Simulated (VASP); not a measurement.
# TePd (P6_3/mmc) in VASP: relaxation of shape and atoms at fixed volume with PBEsol

Aim: the relaxation of shape and atoms at fixed volume of TePd with PBEsol.

All numbers are computed with VASP 6.6.1; they aren't measurements. Logs are shortened: lines on timing, memory, paths and dates and some standing lists are left out, and cuts for length are marked.

**1. The cell of the first run**

The structure is hexagonal, space group P6_3/mmc (No. 194). The conventional cell has a = 4.288 Å, b = 4.288 Å, c = 5.809 Å, α = 90.00°, β = 90.00°, γ = 120.00°. Te (site symmetry -6m2) has 6 Pd at 2.87 Å and 6 Te at 3.82 Å within 3.9 Å. Pd (site symmetry -3m) has 6 Te at 2.87 Å and 2 Pd at 2.90 Å within 3.8 Å.

**2. Relaxation of shape and atoms at fixed volume, PBEsol (23.12 Å³/atom)**

Contents of INCAR:

```
SYSTEM = TePd
ALGO = Fast
EDIFF = 1E-6
EDIFFG = -0.01
ENCUT = 600
GGA = PS
IBRION = 2
ISIF = 4
ISMEAR = 0
LASPH = .True.
LCHARG = .False.
LREAL = .False.
LWAVE = .False.
NELM = 80
NSW = 50
PREC = Accurate
SIGMA = 0.1
```

Contents of KPOINTS:

```
k-points
0
Gamma
  12 12 8
  0 0 0
```

Contents of POSCAR:

```
TePd
1.0
    4.2875982054      0.0000000000      0.0000000000
   -2.1437991027      3.7131689671      0.0000000000
    0.0000000000      0.0000000000      5.8089153683
Te Pd
2 2
Direct
    0.3333333333      0.6666666667      0.2500000000
    0.6666666667      0.3333333333      0.7500000000
    0.0000000000      0.0000000000      0.0000000000
    0.0000000000      0.0000000000      0.5000000000
```

Potentials or basis: VASP PAW PBE potentials, release 64 (Te, Pd).

The run is started by

```
$ cat potpaw_PBE.64/Te/POTCAR potpaw_PBE.64/Pd/POTCAR > POTCAR
$ mpirun -np 1 vasp_std > vasp.out
```

OUTCAR:

```text
SYSTEM = TePd
   EDIFF = 1E-6
   EDIFFG = -0.01
   ENCUT = 600
   GGA = PS
   IBRION = 2
   ISIF = 4
   ISMEAR = 0
   LASPH = .True.
   LREAL = .False.
   NELM = 80
   NSW = 50
   PREC = Accurate

 ion  position               nearest neighbor table
   1  0.333  0.667  0.250-   3 2.87   4 2.87   3 2.87   4 2.87   3 2.87   4 2.87
   2  0.667  0.333  0.750-   3 2.87   4 2.87   3 2.87   4 2.87   3 2.87   4 2.87
   3  0.000  0.000  0.000-   1 2.87   2 2.87   2 2.87   1 2.87   2 2.87   1 2.87   4 2.90   4 2.90

   4  0.000  0.000  0.500-   1 2.87   2 2.87   2 2.87   1 2.87   2 2.87   1 2.87   3 2.90   3 2.90

  LATTYP: Found a hexagonal cell.
 ALAT       =     4.2875982054
 C/A-ratio  =     1.3548180333

  Lattice vectors:

 A1 = (   4.2875982054,   0.0000000000,   0.0000000000)
 A2 = (  -2.1437991027,   3.7131689671,   0.0000000000)
 A3 = (   0.0000000000,   0.0000000000,   5.8089153683)

Analysis of symmetry for initial positions (statically):
=====================================================================
 Subroutine PRICEL returns:
 Original cell was already a primitive cell.

 Routine SETGRP: Setting up the symmetry group for a
 hexagonal supercell.

 Subroutine GETGRP returns: Found 24 space group operations
 (whereof 12 operations were pure point group operations)
 out of a pool of 24 trial point group operations.

The static configuration has the point symmetry D_3d.
 The point group associated with its full space group is D_6h.

Analysis of symmetry for dynamics (positions and initial velocities):
=====================================================================
 Subroutine PRICEL returns:
 Original cell was already a primitive cell.

 Routine SETGRP: Setting up the symmetry group for a
 hexagonal supercell.

 Subroutine GETGRP returns: Found 24 space group operations
 (whereof 12 operations were pure point group operations)
 out of a pool of 24 trial point group operations.

The dynamic configuration has the point symmetry D_3d.
 The point group associated with its full space group is D_6h.

 Subroutine INISYM returns: Found 24 space group operations
 (whereof 12 operations are pure point group operations),
 and found     1 'primitive' translations

----------------------------------------------------------------------------------------

                                     Primitive cell

  volume of cell :      92.4813

  direct lattice vectors                    reciprocal lattice vectors
     4.287598205  0.000000000  0.000000000     0.233230809  0.134655871  0.000000000
    -2.143799103  3.713168967  0.000000000     0.000000000  0.269311741  0.000000000
     0.000000000  0.000000000  5.808915368     0.000000000  0.000000000  0.172149177

  length of vectors
     4.287598205  4.287598205  5.808915368     0.269311741  0.269311741  0.172149177

  position of ions in fractional coordinates (direct lattice)
     0.333333333  0.666666667  0.250000000
     0.666666667  0.333333333  0.750000000
     0.000000000  0.000000000  0.000000000
     0.000000000  0.000000000  0.500000000

  ion indices of the primitive-cell ions
   primitive index   ion index
                 1           1
                 2           2
                 3           3
                 4           4

----------------------------------------------------------------------------------------

 KPOINTS: k-points

Automatic generation of k-mesh.
 Grid dimensions read from file:
 generate k-points for:   12   12    8

 Generating k-lattice:

  Cartesian coordinates                     Fractional coordinates (reciprocal lattice)
     0.019435901  0.011221323  0.000000000     0.083333333  0.000000000  0.000000000
     0.000000000  0.022442645  0.000000000     0.000000000  0.083333333  0.000000000
     0.000000000  0.000000000  0.021518647     0.000000000  0.000000000  0.125000000

  Length of vectors
     0.022442645  0.022442645  0.021518647

  Shift w.r.t. Gamma in fractional coordinates (k-lattice)
     0.000000000  0.000000000  0.000000000

 Subroutine IBZKPT returns following result:
 ===========================================

 Found     95 irreducible k-points:

 Following reciprocal coordinates:
            Coordinates               Weight
  0.000000  0.000000  0.000000      1.000000
  0.083333  0.000000  0.000000      6.000000
  0.166667  0.000000  0.000000      6.000000
  0.250000  0.000000  0.000000      6.000000
  0.333333  0.000000  0.000000      6.000000
  0.416667 -0.000000  0.000000      6.000000
[... 16 lines left out ...]
  0.250000  0.000000  0.125000     12.000000
  0.333333  0.000000  0.125000     12.000000
 [... further k-points ...]
   k-points           NKPTS =     95   k-points in BZ     NKDIM =     95   number of bands    NBANDS=     20
   number of dos      NEDOS =    301   number of ions     NIONS =      4
   total plane-waves  NPLWV =  62208
   dimension x,y,z NGX =    36 NGY =   36 NGZ =   48
   dimension x,y,z NGXF=    72 NGYF=   72 NGZF=   96
   ions per type =               2   2
   NGX,Y,Z   is equivalent  to a cutoff of  13.96, 13.96, 13.74 a.u.
   NGXF,Y,Z  is equivalent  to a cutoff of  27.92, 27.92, 27.47 a.u.
 SYSTEM =  TePd
   PREC   = accura    normal or accurate (medium, high low for compatibility)
   ISTART =      0    job   : 0-new  1-cont  2-samecut
   ICHARG =      2    charge: 1-file 2-atom 10-const
   ISPIN  =      1    spin polarized calculation?
   LNONCOLLINEAR =      F non collinear calculations
   LSORBIT =      F    spin-orbit coupling
   LASPH  =      T    aspherical Exc in radial PAW
   ENCUT  =  600.0 eV  44.10 Ry    6.64 a.u.   8.56  8.56 11.60*2*pi/ulx,y,z
   NELM   =     80;   NELMIN=  2; NELMDL= -5     # of ELM steps
   EDIFF  = 0.1E-05   stopping-criterion for ELM
   LREAL  =      F    real-space projection
   EDIFFG = -.1E-01   stopping-criterion for IOM
   NSW    =     50    number of steps for IOM
   IBRION =      2    ionic relax: 0-MD 1-quasi-New 2-CG
   NFREE  =      1    steps in history (QN), initial steepest desc. (CG)
   ISIF   =      4    stress and relaxation
   ISYM   =      2    0-nonsym 1-usesym 2-fastsym
   POTIM  = 0.5000    time-step for ionic-motion
   TEBEG  =    0.0;   TEEND  =   0.0 temperature during run
   PSTRESS=    0.0 pullay stress
   NELECT =      32.0000    total number of electrons
   NUPDOWN=      -1.0000    fix difference up-down
   EMIN   =  10.00;   EMAX   =-10.00  energy-range for DOS
   EFERMI =   0.00;   METHOD = LEGACY
   ISMEAR =     0;   SIGMA  =   0.10  broadening in eV -4-tet -1-fermi 0-gaus
   EFERMI_NEDOS =   21; number of points for ismear=-14 and -15
   IALGO  =     68    algorithm
   IMIX   =      4    mixing-type and parameters
     AMIX     =   0.40;   BMIX     =  1.00
     AMIX_MAG =   1.60;   BMIX_MAG =  1.00
  volume/ion in A,a.u.               =      23.12       156.02
  Fermi-wavevector in a.u.,A,eV,Ry     =   1.149318  2.171896 17.972369  1.320932
  Thomas-Fermi vector in A             =   2.285988
   LORBIT       =      0    0 simple, 1 ext, 2 COOP (PROOUT), +10 PAW based schemes
   GGA     = PS    functional components
   LHFCALC =     F    Hartree Fock is set to
   AEXX    =    0.0000 exact exchange contribution
   IVDW    =     0    specifies the selected vdW correction
   LEPSILON=     F    determine dielectric tensor
   LRPA    =     F    only Hartree local field effects (RPA)
 conjugate gradient relaxation of ions
 non-spin polarized calculation
 RMM-DIIS sequential band-by-band and
 Gauss-broadening in eV      SIGMA  =   0.10
  energy-cutoff  :      600.00
  volume of cell :       92.48
 maximum number of plane-waves:      3131
 NGX is ok and might be reduce to    36
   NGX = 17   NGY = 17   NGZ = 23

 number of electron      31.9999995 magnetization

 Free energy of the ion-electron system (eV)
  ---------------------------------------------------
  ext. energy  EPLUGINS =         0.00000000
  ---------------------------------------------------
  free energy    TOTEN  =       -20.26405172 eV

  energy without entropy =      -20.25094979  energy(sigma->0) =      -20.25750075

 E-fermi :   7.7054     XC(G=0): -10.8406

 val. band max:        7.7036438577   @ k =   0.3333   0.3333   0.1250
 cond. band min:       7.7056777205   @ k =   0.1667   0.0000   0.3750
 fundamental gap:      0.0020338628
 Fermi energy:         7.7053854701

 k-point     1 :       0.0000    0.0000    0.0000
  band No.  band energies     occupation
      1      -5.1183      2.00000
      2      -3.1174      2.00000
      3       1.8801      2.00000
      4       2.8771      2.00000
      5       2.8771      2.00000
      6       3.7998      2.00000
[... 12 lines left out ...]
     19      10.1576      0.00000
     20      10.3734      0.00000

 k-point     2 :       0.0833    0.0000    0.0000
  band No.  band energies     occupation
      1      -5.0638      2.00000
      2      -3.1342      2.00000
      3       1.9597      2.00000
      4       2.8985      2.00000
      5       2.9302      2.00000
      6       3.7766      2.00000
[... 12 lines left out ...]
     19      10.6521      0.00000
     20      10.8653      0.00000

 k-point     3 :       0.1667    0.0000    0.0000
  band No.  band energies     occupation
      1      -4.9058      2.00000
      2      -3.1832      2.00000
      3       2.1934      2.00000
      4       2.9557      2.00000
      5       3.0800      2.00000
      6       3.6409      2.00000
[... 12 lines left out ...]
     19      11.2511      0.00000
     20      11.7890      0.00000

 k-point     4 :       0.2500    0.0000    0.0000
  band No.  band energies     occupation
      1      -4.6609      2.00000
      2      -3.2617      2.00000
      3       2.5620      2.00000
      4       3.0271      2.00000
      5       3.0798      2.00000
      6       3.3894      2.00000
[... 429 lines left out ...]
 k-point    23 :       0.2500    0.0000    0.1250
  band No.  band energies     occupation
      1      -4.6174      2.00000
      2      -3.3286      2.00000
      3       2.4718      2.00000
      4       3.0696      2.00000
      5       3.1383      2.00000
      6       3.5592      2.00000
[... 12 lines left out ...]
     19      11.4660      0.00000
     20      11.8017      0.00000

 k-point    24 :       0.3333    0.0000    0.1250
  band No.  band energies     occupation
      1      -4.3259      2.00000
      2      -3.4102      2.00000
      3       2.4064      2.00000
      4       2.8653      2.00000
      5       3.1203      2.00000
      6       3.8939      2.00000
[... 12 lines left out ...]
     19      11.2069      0.00000
     20      11.6453      0.00000

 [... further k-points ...]

------------------------ aborting loop because EDIFF is reached ----------------------------------------

  FORCE on cell =-STRESS in cart. coord.  units (eV):
  Direction    XX          YY          ZZ          XY          YZ          ZX
  --------------------------------------------------------------------------------------
  -------------------------------------------------------------------------------------
  Total       -5.0192252     -5.0192252     -4.9796637     -0.0000000      0.0000000      0.0000000
  in kB      -86.9547728    -86.9547728    -86.2693945     -0.0000000      0.0000000      0.0000000
  external PRESSURE =     -86.7263134 kB  Pullay stress =       0.0000000 kB

 VOLUME and BASIS-vectors are now :
 -----------------------------------------------------------------------------
  energy-cutoff  :      600.00
  volume of cell :       92.48
      direct lattice vectors                 reciprocal lattice vectors
     4.287598205  0.000000000  0.000000000     0.233230809  0.134655871  0.000000000
    -2.143799103  3.713168967  0.000000000     0.000000000  0.269311741  0.000000000
     0.000000000  0.000000000  5.808915368     0.000000000  0.000000000  0.172149177

 POSITION                                       TOTAL-FORCE (eV/Angst)
 -----------------------------------------------------------------------------------
     -0.00000      2.47545      1.45223         0.000000     -0.000000      0.000000
      2.14380      1.23772      4.35669        -0.000000      0.000000      0.000000
      0.00000      0.00000      0.00000        -0.000000      0.000000      0.000000
      0.00000      0.00000      2.90446        -0.000000      0.000000      0.000000
 -----------------------------------------------------------------------------------
    total drift:                               -0.000000      0.000000      0.000000

  FREE ENERGIE OF THE ION-ELECTRON SYSTEM (eV)
  ---------------------------------------------------
  free  energy   TOTEN  =       -20.2640517166 eV

  energy  without entropy=      -20.2509497917  energy(sigma->0) =      -20.25750075

 reached required accuracy - stopping structural energy minimisation
```

Wall time 4.7 min (1 thread of Oxide Virtual Turin-like, shared host); peak memory 0.35 GiB.

Results:

* Free energy: -20.2641 eV
* Pressure after relaxing: -8.7 GPa
* Band gap on the k mesh: zero (bands 16 and 17 overlap by 1.22 eV)

Final structure:
```xyz
4
Lattice="4.2876 0.0000 0.0000 -2.1438 3.7132 0.0000 0.0000 0.0000 5.8089" Properties=species:S:1:pos:R:3 pbc="T T T"
Te    0.0000    2.4754    1.4522
Te    2.1438    1.2377    4.3567
Pd    0.0000    0.0000    0.0000
Pd    0.0000    0.0000    2.9045
```

Levels at points of the mesh, in eV from the Fermi level:
```csv
k point,band 14,band 15,band 16,band 17,band 18,band 19
"(0.00, 0.00, 0.00)",-0.98,-0.17,0.45,1.58,1.58,2.45
"(0.50, 0.00, 0.00)",-1.85,-1.83,-1.52,0.80,1.99,3.85
"(0.00, 0.00, 0.50)",-1.70,0.77,0.77,0.77,0.77,4.22
"(0.50, 0.00, 0.50)",-2.26,-0.33,-0.33,0.34,0.34,3.29
```

Caveat: the PAW data sets were made with another functional, which shifts forces and pressure a little; spin-orbit coupling is left out, which moves the levels of the heavy elements.
